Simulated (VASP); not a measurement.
## VASP 6.6.1 run: LaAs

INCAR

```
LMAXMIX = 6
IBRION = -1
PREC = Accurate
EDIFF = 1E-7
NELM = 90
SIGMA = 0.02
LREAL = .FALSE.
ISMEAR = -1
ENCUT = 520
GGA = PE
LCHARG = .FALSE.
ISIF = 2
NSW = 0
LWAVE = .FALSE.
LASPH = .TRUE.
NBANDS = 15
```

KPOINTS

```
KPOINTS created by Atomic Simulation Environment
0
Gamma
8 8 8
0 0 0
```

POSCAR

```
La As
 1.0000000000000000
     0.0000000000000000    3.1020285085000001    3.1020285085000001
     3.2782237277999999    0.0000000000000000    3.1020285085000001
     3.2782237277999999    3.1020285085000001    0.0000000000000000
 La  As
   1   1
Cartesian
  3.2782237277999995  3.1020285084999997  3.1020285084999997
  0.0000000000000000  0.0000000000000000  0.0000000000000000
```

The recommended PBE PAW datasets give the neutral cell 16 valence electrons.

Command

```
mpirun -np 1 vasp_std
```

OSZICAR

```
N       E                     dE             d eps       ncg     rms          rms(c)
DAV:   1     0.125890458310E+03    0.12589E+03   -0.61902E+03  1778   0.135E+03
DAV:   2    -0.335176192177E+00   -0.12623E+03   -0.11723E+03  2245   0.201E+02
DAV:   3    -0.120868670748E+02   -0.11752E+02   -0.11474E+02  2572   0.927E+01
DAV:   4    -0.128390223539E+02   -0.75216E+00   -0.75038E+00  3177   0.161E+01
DAV:   5    -0.128582131080E+02   -0.19191E-01   -0.19182E-01  2245   0.251E+00    0.327E+00
DAV:   6    -0.126167987521E+02    0.24141E+00   -0.92428E-01  3052   0.434E+00    0.192E+00
DAV:   7    -0.126157200101E+02    0.10787E-02   -0.10026E-01  2906   0.201E+00    0.926E-01
DAV:   8    -0.126253755077E+02   -0.96555E-02   -0.28769E-02  2832   0.161E+00    0.233E-01
DAV:   9    -0.126255632496E+02   -0.18774E-03   -0.37419E-03  3047   0.794E-01    0.114E-01
DAV:  10    -0.126255246090E+02    0.38641E-04   -0.18336E-04  2882   0.109E-01    0.693E-02
DAV:  11    -0.126255065964E+02    0.18013E-04   -0.12141E-04  3313   0.856E-02    0.101E-02
DAV:  12    -0.126255047927E+02    0.18037E-05   -0.13715E-05  2544   0.186E-02    0.284E-03
DAV:  13    -0.126255048383E+02   -0.45625E-07   -0.27473E-06  3251   0.126E-02    0.194E-03
DAV:  14    -0.126255048383E+02   -0.43428E-10   -0.57822E-08  1324   0.195E-03
   1 F= -.12625505E+02 E0= -.12625391E+02  d E =-.227747E-03
```

Standard output (part)

```
POSCAR found type information on POSCAR LaAs
 POSCAR found :  2 types and       2 ions
 LDA part: xc-table for (Slater+PW92), standard interpolation
 POSCAR, INCAR and KPOINTS ok, starting setup
 WAVECAR not read
 entering main loop
```

From OUTCAR

```
k-points           NKPTS =     59   k-points in BZ     NKDIM =     59   number of bands    NBANDS=     15

   NELECT =      16.0000    total number of electrons

   dimension x,y,z NGX =    36 NGY =   36 NGZ =   36
   dimension x,y,z NGXF=    72 NGYF=   72 NGZF=   72

  energy-cutoff  :      520.00
  volume of cell :       63.09
      direct lattice vectors                 reciprocal lattice vectors
     0.000000000  3.102028509  3.102028509    -0.152521622  0.161184850  0.161184850
     3.278223728  0.000000000  3.102028509     0.152521622 -0.161184850  0.161184850
     3.278223728  3.102028509  0.000000000     0.152521622  0.161184850 -0.161184850

 k-points in reciprocal lattice and weights: KPOINTS created by Atomic Simulation Env
   0.00000000  0.00000000  0.00000000       0.002
   0.12500000  0.00000000  0.00000000       0.016
   0.25000000  0.00000000  0.00000000       0.016
   0.37500000  0.00000000  0.00000000       0.016
   0.50000000  0.00000000  0.00000000       0.008
   0.12500000  0.12500000  0.00000000       0.008
   0.25000000  0.12500000  0.00000000       0.031
   0.37500000  0.12500000  0.00000000       0.031
   ...

 E-fermi :   5.3738

 k-point     1 :       0.0000    0.0000    0.0000
  band No.  band energies     occupation
      1     -27.0197      2.00000
      2     -10.5849      2.00000
      3     -10.5699      2.00000
      4     -10.5699      2.00000
      5      -4.3689      2.00000
      6       5.3367      1.73004
      7       5.4531      0.03734
      8       5.4531      0.03734
      9       6.7223      0.00000
     10       7.1075      0.00000
     11       7.1075      0.00000
     12       7.3762      0.00000
     13       7.4931      0.00000
     14       7.8804      0.00000
     15       7.8827      0.00000

 k-point     2 :       0.1250    0.0000    0.0000
  band No.  band energies     occupation
      1     -27.0160      2.00000
      2     -10.6430      2.00000
      3     -10.5870      2.00000
      4     -10.5713      2.00000
      5      -4.2201      2.00000
      6       4.6879      2.00000
      7       4.9875      2.00000
      8       5.0557      2.00000
      9       6.8657      0.00000
     10       7.1047      0.00000
     11       7.2411      0.00000
     12       7.6107      0.00000
     13       7.6614      0.00000
     14       7.8282      0.00000
     15       7.8942      0.00000

 k-point     3 :       0.2500    0.0000    0.0000
  band No.  band energies     occupation
      1     -27.0072      2.00000
      2     -10.7997      2.00000
      3     -10.6029      2.00000
      4     -10.5745      2.00000
      5      -3.8531      2.00000
      6       3.5548      2.00000
      7       4.3541      2.00000
      8       4.4000      2.00000
      9       7.0055      0.00000
     10       7.3743      0.00000
     11       7.4739      0.00000
     12       7.7385      0.00000
     13       7.7944      0.00000
     14       7.8184      0.00000
     15       7.8980      0.00000

 ...

  Total       -2.4145451     -0.5983692     -0.5983692     -0.0000000      0.0000000      0.0000000
  in kB      -61.3176844    -15.1956631    -15.1956631     -0.0000000      0.0000000      0.0000000
  external PRESSURE =     -30.5696702 kB  Pullay stress =       0.0000000 kB

 POSITION                                       TOTAL-FORCE (eV/Angst)
 -----------------------------------------------------------------------------------
      3.27822      3.10203      3.10203         0.000000      0.000000      0.000000
      0.00000      0.00000      0.00000         0.000000      0.000000     -0.000000
 -----------------------------------------------------------------------------------
    total drift:                                0.000000      0.000000      0.000000

  FREE ENERGIE OF THE ION-ELECTRON SYSTEM (eV)
  ---------------------------------------------------
  free  energy   TOTEN  =       -12.6255048383 eV

  energy  without entropy=      -12.6252770910  energy(sigma->0) =      -12.62539096
```

It converged. Results: gap between bands v and c on the k mesh -0.10 eV (bands overlap: a metal); least direct gap on the k mesh 0.19 eV; pressure -3.1 GPa. Band v is the last that the valence electrons fill when counted band by band, and c is the next.

On sound settings PBE gives a gap of -0.10 eV on its mesh and a pressure of -3.1 GPa for the intended cell.

The run took about 61 s on one core of a shared host (Intel Xeon Platinum 8488C) and held 0.24 GiB at most.
